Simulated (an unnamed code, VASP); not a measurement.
# NiSe (Sederholmite) in two plane-wave programs

One calculation is typed for both programs; each brings its own data sets and cutoff. How far apart do they land? The cell is taken from a series of VASP runs on this material, whose earlier steps may have relaxed, scaled or displaced it; both programs get it as it stands.

Method: plane waves, with VASP 6.6.1 beside it; relaxation of cell and atoms at PBEsol, DFT+U and relaxation of cell and atoms at PBE with D3(BJ), in the unnamed code.

## Step 1: Starting point

Symmetry: P6_3/mmc, No. 194, hexagonal system. The conventional cell has a = 3.698 Å, b = 3.698 Å, c = 5.409 Å, α = 90.00°, β = 90.00°, γ = 120.00°. Se has 6 Ni at 2.53 Å nearest. Ni has 6 Se at 2.53 Å and 2 Ni at 2.70 Å nearest. Farther neighbours and most contacts between anions are not listed.

Structure file:

```cif
data_structure
_symmetry_space_group_name_H-M 'P6_3/mmc'
_symmetry_Int_Tables_number 194
_cell_length_a 3.6976
_cell_length_b 3.6976
_cell_length_c 5.4092
_cell_angle_alpha 90.000
_cell_angle_beta 90.000
_cell_angle_gamma 120.000
_cell_volume 64.05
loop_
_atom_site_label
_atom_site_type_symbol
_atom_site_symmetry_multiplicity
_atom_site_Wyckoff_symbol
_atom_site_fract_x
_atom_site_fract_y
_atom_site_fract_z
_atom_site_occupancy
Se1 Se 2 c 0.66667 0.33333 0.75000 1
Ni1 Ni 2 a 0.00000 0.00000 0.50000 1
```

## Step 2: unnamed code: relaxation of cell and atoms, PBEsol, DFT+U

The unnamed code runs on its default PAW (the set named soft_2) files.

The relaxed volume is the usual yardstick between codes: its relative difference is about their pressure difference at one cell divided by the bulk modulus.

Contents of input.yaml:

```yaml
crystal:
  lattice:
    - [3.6975528527, 0.0, 0.0]
    - [-1.8487764264, 3.2021747023, 0.0]
    - [0.0, 0.0, 5.4092351323]
  atoms:
    - { symbol: Se, position: [0.6666666667, 0.3333333333, 0.75] }
    - { symbol: Se, position: [0.3333333333, 0.6666666667, 0.25] }
    - { symbol: Ni, position: [0.0, 0.0, 0.5], spin: 1.0 }
    - { symbol: Ni, position: [0.0, 0.0, 0.0], spin: -1.0 }
hamiltonian:
  xc: pbesol
  pseudopotentials: { kind: paw }
  hubbard: { sites: [{ species: Ni, l: d, u_eff: 6.2 }] }
magnetization:
  spin_polarized: true
kpoints:
  mp_grid: { grid: [12, 12, 6] }
scf:
  occupations: { method: gaussian, width: 0.05 }
relax:
  f_tol: 0.01
  max_steps: 60
  cell: { stress_tol: 0.05 }
output:
  forces: true
  stress: true
```

Command:

```console
dft run input.yaml --threads 4 --pin off --max-ram 9216MiB --backend cpu --events-out ev --progress --plain --runs-dir out
```

Numbers of over 12 decimals in the logs are rounded to 6 here.

The program printed:

```text
Se: projections on atomic orbitals take those of the free atom [Ar] 3d10 4s2 4p4, of charge +0.00 (hamiltonian.pseudopotentials.projection_atoms); the dataset's partial waves leave at most 2.3e-6 of an orbital's norm unspanned inside its sphere
Ni: projections on atomic orbitals take those of the free atom [Ne] 3s2 3p6 3d8 4s2, of charge +0.00 (hamiltonian.pseudopotentials.projection_atoms); the dataset's partial waves leave at most 1.6e-6 of an orbital's norm unspanned inside its sphere
Engine: dft, aarch64-unknown-linux-gnu
Pseudopotentials: kind: paw
Pseudopotential: Se, paw, valence charge 16, recommended cutoff 420 eV (normal), Se.paw
Pseudopotential: Ni, paw, valence charge 18, recommended cutoff 420 eV (normal), Ni.paw
Functional definition: PBEsol
  exchange = pbesol_x
  correlation = pbesol_c
Crystal: 4 atoms, lattice volume = 64.046 Å³
Basis set: ecut = 420 eV, 1255 PW (Γ), exchange–correlation on 50×50×80 points (8 copies of the dense FFT grid, shifted against one another)
Bands: 42, of which v1, the nominal top of the filled ones, is band 34 counted from 1 (33 counted from 0)
Symmetry: 12 space group operations
Space group: P-3m1 (ITA 164), of the structure as read, at distance tolerance 4.0e-5 Å
Magnetic group: BNS 194.269 (UNI 1499), of the structure as read, at distance tolerance 4.0e-5 Å
k-points: 100 of 864
Non-local potential: Se, projectors of the file, l = 0: 2, l = 1: 2, l = 2: 3, l = 3: 1
Non-local potential: Ni, projectors of the file, l = 0: 3, l = 1: 2, l = 2: 3, l = 3: 1
PAW form: soft (Blöchl's): semilocal exchange-correlation on the pseudo side does not see the compensation charge
PAW frozen core: Se, regenerated for the run's functional, and the local potential with it (the file was generated under x = pbe(κ = 0.804, μ = 0.219515), c = pbe(β = 0.066725))
PAW frozen core: Ni, regenerated for the run's functional, and the local potential with it (the file was generated under x = pbe(κ = 0.804, μ = 0.219515), c = pbe(β = 0.066725))
PAW one-centre angular grid: Se, 590 points (default); XC on 64 Gauss nodes
PAW one-centre angular grid: Ni, 590 points (default); XC on 64 Gauss nodes
Initial density: superposition of atomic densities (chi_scale 0.1, normalization cell)
Starting moments: Σ|m| = 2 μB on 2 of 4 sites
Starting magnetic order: altermagnet, g-wave, bulk spin-momentum locking; spin-degenerate planes through Γ normal to [0 0 1], [1 -1 0], [1 2 0], [2 1 0] of the run's lattice
Initial wavefunctions: pseudopotential atomic-orbital guess
Functional: x = pbesol(κ = 0.804, μ = 0.123457), c = pbesol(β = 0.046)
SCF iter   1: F=—  HF=-22456.480870 eV  |F-HF|=—  |Δ(HF+E_count)|=         —  Δρ=1.26e-1 (↑1.26e-1 ↓1.26e-1)  dr2=2.69e1  dr2_m=2.17e0  M=0.000 μB ∫|m|=0.556 μB  β_m=0.30  ethr=3.10e-3  ⟨swp⟩=5.1  Hψ=27958  notcnv=0  defer=34
preconditioner: auto → Kerker (q_TF=auto, 2.756 Å⁻¹)  [metal: Δε(μ)=0.017 eV  Ē_g=10.850 eV  σ=0.050 eV  W_gap=0.19  n_scr=22 (ndim 8)  ℏωp=26.2 eV  f_vac=0.000  D(μ)=1.86/eV (n_scr^D=20)]
spin=Collinear: Kerker preconditioning applied to the charge; magnetization (m = ρ↑ − ρ↓) channel mixes plain (no charge-response kernel on spin).
SCF iter   2: F=—  HF=-22454.109647 eV  |F-HF|=—  |Δ(HF+E_count)|=    2.37e0  Δρ=2.94e-2 (↑2.94e-2 ↓2.94e-2)  dr2=1.34e0  dr2_m=2.77e-1  M=-0.000 μB ∫|m|=1.080 μB  β_m=0.30  ethr=3.10e-3  ⟨swp⟩=3.4  Hψ=18888  notcnv=0  defer=602
SCF iter   3: F=—  HF=-22454.021561 eV  |F-HF|=—  |Δ(HF+E_count)|=   8.81e-2  Δρ=2.40e-2 (↑2.40e-2 ↓2.40e-2)  dr2=1.27e0  dr2_m=1.61e-1  M=-0.000 μB ∫|m|=1.058 μB  β_m=0.30  ethr=1.97e-3  ⟨swp⟩=2.4  Hψ=11985  notcnv=0  defer=592
SCF iter   4: F=—  HF=-22453.898707 eV  |F-HF|=—  |Δ(HF+E_count)|=   1.23e-1  Δρ=2.88e-2 (↑2.86e-2 ↓2.88e-2)  dr2=1.24e0  dr2_m=1.16e-1  M=0.001 μB ∫|m|=1.559 μB  β_m=1.00  ethr=1.86e-3  ⟨swp⟩=2.6  Hψ=11909  notcnv=0  defer=592
SCF iter   5: F=—  HF=-22454.022934 eV  |F-HF|=—  |Δ(HF+E_count)|=   1.24e-1  Δρ=1.25e-2 (↑1.25e-2 ↓1.23e-2)  dr2=2.41e-1  dr2_m=1.60e-2  M=-0.000 μB ∫|m|=1.697 μB  β_m=1.00  ethr=1.83e-3  ⟨swp⟩=2.0  Hψ=10974  notcnv=0  defer=574
SCF iter   6: F=—  HF=-22454.244030 eV  |F-HF|=—  |Δ(HF+E_count)|=   2.21e-1  Δρ=3.05e-2 (↑3.05e-2 ↓2.88e-2)  dr2=1.54e0  dr2_m=7.88e-2  M=0.008 μB ∫|m|=1.445 μB  β_m=0.30  ethr=3.54e-4  ⟨swp⟩=3.0  Hψ=13056  notcnv=0  defer=574
SCF iter   7: F=—  HF=-22454.202493 eV  |F-HF|=—  |Δ(HF+E_count)|=   4.15e-2  Δρ=1.22e-2 (↑1.22e-2 ↓1.08e-2)  dr2=5.76e-2  dr2_m=6.68e-2  M=-0.002 μB ∫|m|=1.863 μB  β_m=1.00  ethr=3.54e-4  ⟨swp⟩=3.0  Hψ=13912  notcnv=0  defer=574
SCF iter   8: F=—  HF=-22454.286399 eV  |F-HF|=—  |Δ(HF+E_count)|=   8.39e-2  Δρ=1.05e-2 (↑9.28e-3 ↓1.05e-2)  dr2=8.14e-2  dr2_m=4.05e-2  M=0.005 μB ∫|m|=2.052 μB  β_m=1.00  ethr=8.47e-5  ⟨swp⟩=2.0  Hψ=11013  notcnv=0  defer=574
SCF iter   9: F=—  HF=-22454.372855 eV  |F-HF|=—  |Δ(HF+E_count)|=   8.65e-2  Δρ=8.62e-3 (↑8.62e-3 ↓8.20e-3)  dr2=6.74e-2  dr2_m=2.65e-2  M=0.001 μB ∫|m|=2.202 μB  β_m=1.00  ethr=8.47e-5  ⟨swp⟩=2.0  Hψ=11399  notcnv=0  defer=571
[...]
spin=Collinear: Kerker preconditioning applied to the charge; magnetization (m = ρ↑ − ρ↓) channel mixes plain (no charge-response kernel on spin).
[...]
Mixer restart at iter 15: flushing history
spin-set hold released at iteration 15 (site moments' squared step at or under half its running peak, from the soft ceiling on): the magnetisation degrees of freedom join the quasi-Newton model from the next iteration; the mixer history was flushed
SCF iter  16: F=—  HF=-22454.945898 eV  |F-HF|=—  |Δ(HF+E_count)|=   3.92e-1  Δρ=1.25e-2 (↑1.25e-2 ↓1.25e-2)  dr2=5.83e-1  dr2_m=1.19e-3  M=0.000 μB ∫|m|=3.131 μB  β_m=0.36  ethr=5.48e-5  ⟨swp⟩=3.0  Hψ=18654  notcnv=0  defer=620
SCF iter  17: F=—  HF=-22454.858827 eV  |F-HF|=—  |Δ(HF+E_count)|=   8.71e-2  Δρ=7.49e-3 (↑7.48e-3 ↓7.49e-3)  dr2=2.26e-1  dr2_m=1.37e-3  M=0.000 μB ∫|m|=3.110 μB  β_m=0.49  ethr=5.48e-5  ⟨swp⟩=2.0  Hψ=17337  notcnv=0  defer=636
SCF iter  18: F=—  HF=-22454.798783 eV  |F-HF|=—  |Δ(HF+E_count)|=   6.00e-2  Δρ=6.16e-3 (↑6.16e-3 ↓6.16e-3)  dr2=2.30e-2  dr2_m=9.52e-3  M=-0.000 μB ∫|m|=3.022 μB  β_m=0.75  ethr=5.48e-5  ⟨swp⟩=2.1  Hψ=15737  notcnv=0  defer=636
SCF iter  19: F=—  HF=-22454.820972 eV  |F-HF|=—  |Δ(HF+E_count)|=   2.22e-2  Δρ=3.97e-3 (↑3.97e-3 ↓3.92e-3)  dr2=1.32e-2  dr2_m=4.69e-3  M=0.000 μB ∫|m|=2.949 μB  β_m=0.84  ethr=3.39e-5  ⟨swp⟩=2.0  Hψ=13560  notcnv=0  defer=630
SCF iter  20: F=—  HF=-22454.820863 eV  |F-HF|=—  |Δ(HF+E_count)|=   1.10e-4  Δρ=3.18e-4 (↑3.18e-4 ↓2.71e-4)  dr2=2.13e-4  dr2_m=2.61e-6  M=-0.000 μB ∫|m|=2.939 μB  β_m=0.76  ethr=1.95e-5  ⟨swp⟩=2.0  Hψ=14070  notcnv=0  defer=630
SCF iter  21: F=—  HF=-22454.820413 eV  |F-HF|=—  |Δ(HF+E_count)|=   4.50e-4  Δρ=2.20e-4 (↑2.20e-4 ↓8.53e-5)  dr2=2.46e-5  dr2_m=8.47e-6  M=0.000 μB ∫|m|=2.939 μB  β_m=0.88  ethr=3.13e-7  ⟨swp⟩=2.0  Hψ=14137  notcnv=0  defer=630
SCF iter  22: F=—  HF=-22454.820440 eV  |F-HF|=—  |Δ(HF+E_count)|=   2.68e-5  Δρ=3.94e-4 (↑2.27e-4 ↓3.94e-4)  dr2=1.54e-4  dr2_m=9.85e-6  M=-0.000 μB ∫|m|=2.937 μB  β_m=0.60  ethr=3.62e-8  ⟨swp⟩=2.0  Hψ=14569  notcnv=0  defer=630  recentre
SCF iter  23: F=—  HF=-22454.820419 eV  |F-HF|=—  |Δ(HF+E_count)|=   2.07e-5  Δρ=6.42e-5 (↑6.42e-5 ↓4.47e-5)  dr2=3.68e-6  dr2_m=8.20e-7  M=0.000 μB ∫|m|=2.937 μB  β_m=0.80  ethr=3.62e-8  ⟨swp⟩=2.0  Hψ=14564  notcnv=0  defer=630
SCF iter  24: F=—  HF=-22454.820420 eV  |F-HF|=—  |Δ(HF+E_count)|=   1.23e-6  Δρ=1.56e-5 (↑1.48e-5 ↓1.56e-5)  dr2=2.03e-7  dr2_m=5.22e-8  M=0.000 μB ∫|m|=2.937 μB  β_m=0.90  ethr=5.42e-9  ⟨swp⟩=2.0  Hψ=11393  notcnv=0  defer=630
SCF iter  25: F=—  HF=-22454.820421 eV  |F-HF|=—  |Δ(HF+E_count)|=   3.53e-7  Δρ=1.13e-5 (↑1.11e-5 ↓1.13e-5)  dr2=1.51e-7  dr2_m=3.00e-8  M=0.000 μB ∫|m|=2.937 μB  β_m=0.95  ethr=1.47e-10  ⟨swp⟩=3.0  Hψ=20904  notcnv=0
SCF iter  26: F=-22454.820421 eV  HF=-22454.820421 eV  |F-HF|=2.03e-9  |Δ(HF+E_count)|=   3.18e-8  Δρ=2.81e-6 (↑2.37e-6 ↓2.81e-6)  dr2=2.09e-9  dr2_m=2.84e-9  M=-0.000 μB ∫|m|=2.937 μB  ethr=1.47e-10  ⟨swp⟩=2.0  Hψ=20258  notcnv=0
SCF 1 converged in 26 iterations: F = -22454.820421 eV  dr2 = 2.09e-9
a single-point calculation of the run's input, under the relaxation's own `scf.mixing.negative_modes` where the relaxation goes by `scf.lower_state_search: light` itself or types `scf.max_iter`, was made at the relaxed geometry, from the atoms, in 26 SCF iterations in all. It converged +0.0 meV from the relaxation's final energy, with moments (0.00, 0.00, 1.29, -1.29 Bohr magnetons, atom by atom), which does not count as lower, and the relaxation's result stands. No further magnetic order was relaxed to its end, and one can end lower (see `relax.adjacent_minimum`).
SCF converged after 9 iterations
Magnetization: 0.0000 μB (34.0000 up, 34.0000 down)
Absolute magnetization: 2.9404 μB (∫|ρ↑−ρ↓|, with the PAW one-centre terms)
Spin contamination: 1.6303 ħ² per cell (⟨S²⟩ above its minimum at these occupations)
Per-site moments (μB) at R_I (Å): [(-1.4623809090530816e-8, 1.046786), (-1.4623809610789755e-8, 1.046786), (1.286647, 1.046786), (-1.286647, 1.046786)]
Free energy (F): -22454.820421 eV
Harris-Foulkes:  -22454.820421 eV  (|F-HF|=0.00e0)
Internal energy: -22454.820421 eV  (E = F + TS)
E sigma→0 (E₀):  -22454.820421 eV
Fermi energy:    13.250550 eV
--- Per-component energies (eV) ---
  E_band       = -1433.439570
  E_kinetic    = 798.782343
  E_local      = -12345.669073  (includes V_loc(G=0)·N_el)
  E_nonlocal   = 104.728806
  E_hartree    = 5547.510737
  E_xc         = -372.871627
  E_vxc        = -411.256027  (∫ρ·V_xc dr)
  E_hubbard    = 3.376070  (on-site DFT+U / exact-exchange correction)
  E_vhub       = -46.686717  (the Hubbard potential's part of the band-sum identity)
  E_paw        = -6936.048931  (= ΣΔE_a)
  E_vpaw       = -628.359836  (= ΣTr[D̂ρ^β])
  E_aug_tail   = -0.000318  (compensation charges beyond the density's cutoff)
  E_ewald      = -9257.039908
  E_core_change = 2.411479  (= ΣΔE_core)
  E_smearing   = -0.000000  (= −TS)
  E_closure    = 0.000000  (closes the sum)
  Σ components = -22454.820421   (vs F -22454.820421, Δ=0.00e0)
--- Forces (eV/Å), atoms counted from 1 ---
  atom   1  Se    -0.00000000     0.00000000     0.00000382
  atom   2  Se     0.00000000    -0.00000000    -0.00000382
  atom   3  Ni     0.00000000     0.00000000     0.00000000
  atom   4  Ni     0.00000000    -0.00000000     0.00000000
  max |Σ_I F_I| component: 9.25e-18 eV/Å
--- Stress (GPa, compression-positive) ---
       -0.003244       0.000000       0.000000
       -0.000000      -0.003244      -0.000000
        0.000000      -0.000000      -0.006171
  P = ⅓ Tr σ = -0.0042 GPa (-0.042 kbar)
--- Relaxed structure (4 steps of the walk, 4 accepted, 1 SCFs on fresh bases) ---
  F+E_penalty+E_count = -22454.82042067 eV   max|allowed force component| = 3.819e-6 eV/Å   (the final SCF, on the basis selected at the relaxed cell)
  cell:  # Å, volume = 65.1382 Å³
    - [3.673161, 2.8677121113365423e-11, 0]
    - [-1.836581, 3.181051, 2.844337779818758e-18]
    - [0, 4.804763411504408e-18, 5.574751]
  atoms:
    - { symbol: Se, position: [0.666667, 0.333333, 0.750000] }
    - { symbol: Se, position: [0.333333, 0.666667, 0.250000] }
    - { symbol: Ni, position: [0, 0.0, 0.500000] }
    - { symbol: Ni, position: [0, 0, 0] }
```

It took 93 s on 4 threads of Arm Neoverse V1, shared host; peak memory 0.94 GiB.

[end of part 1 of 3]

[Lines on the potential files, build, host, timing and source positions are cut from VASP's logs without a mark.]

[Logs are printed without paths, hosts, clocks, repeated set-up lines and the standing remarks that a program may print on its own settings, such as how far it seeks lower states.]

[Hosts, paths, dates, database ids (printed as entryN), source tags and the programs' standing remarks are cut or masked in the printed files.]
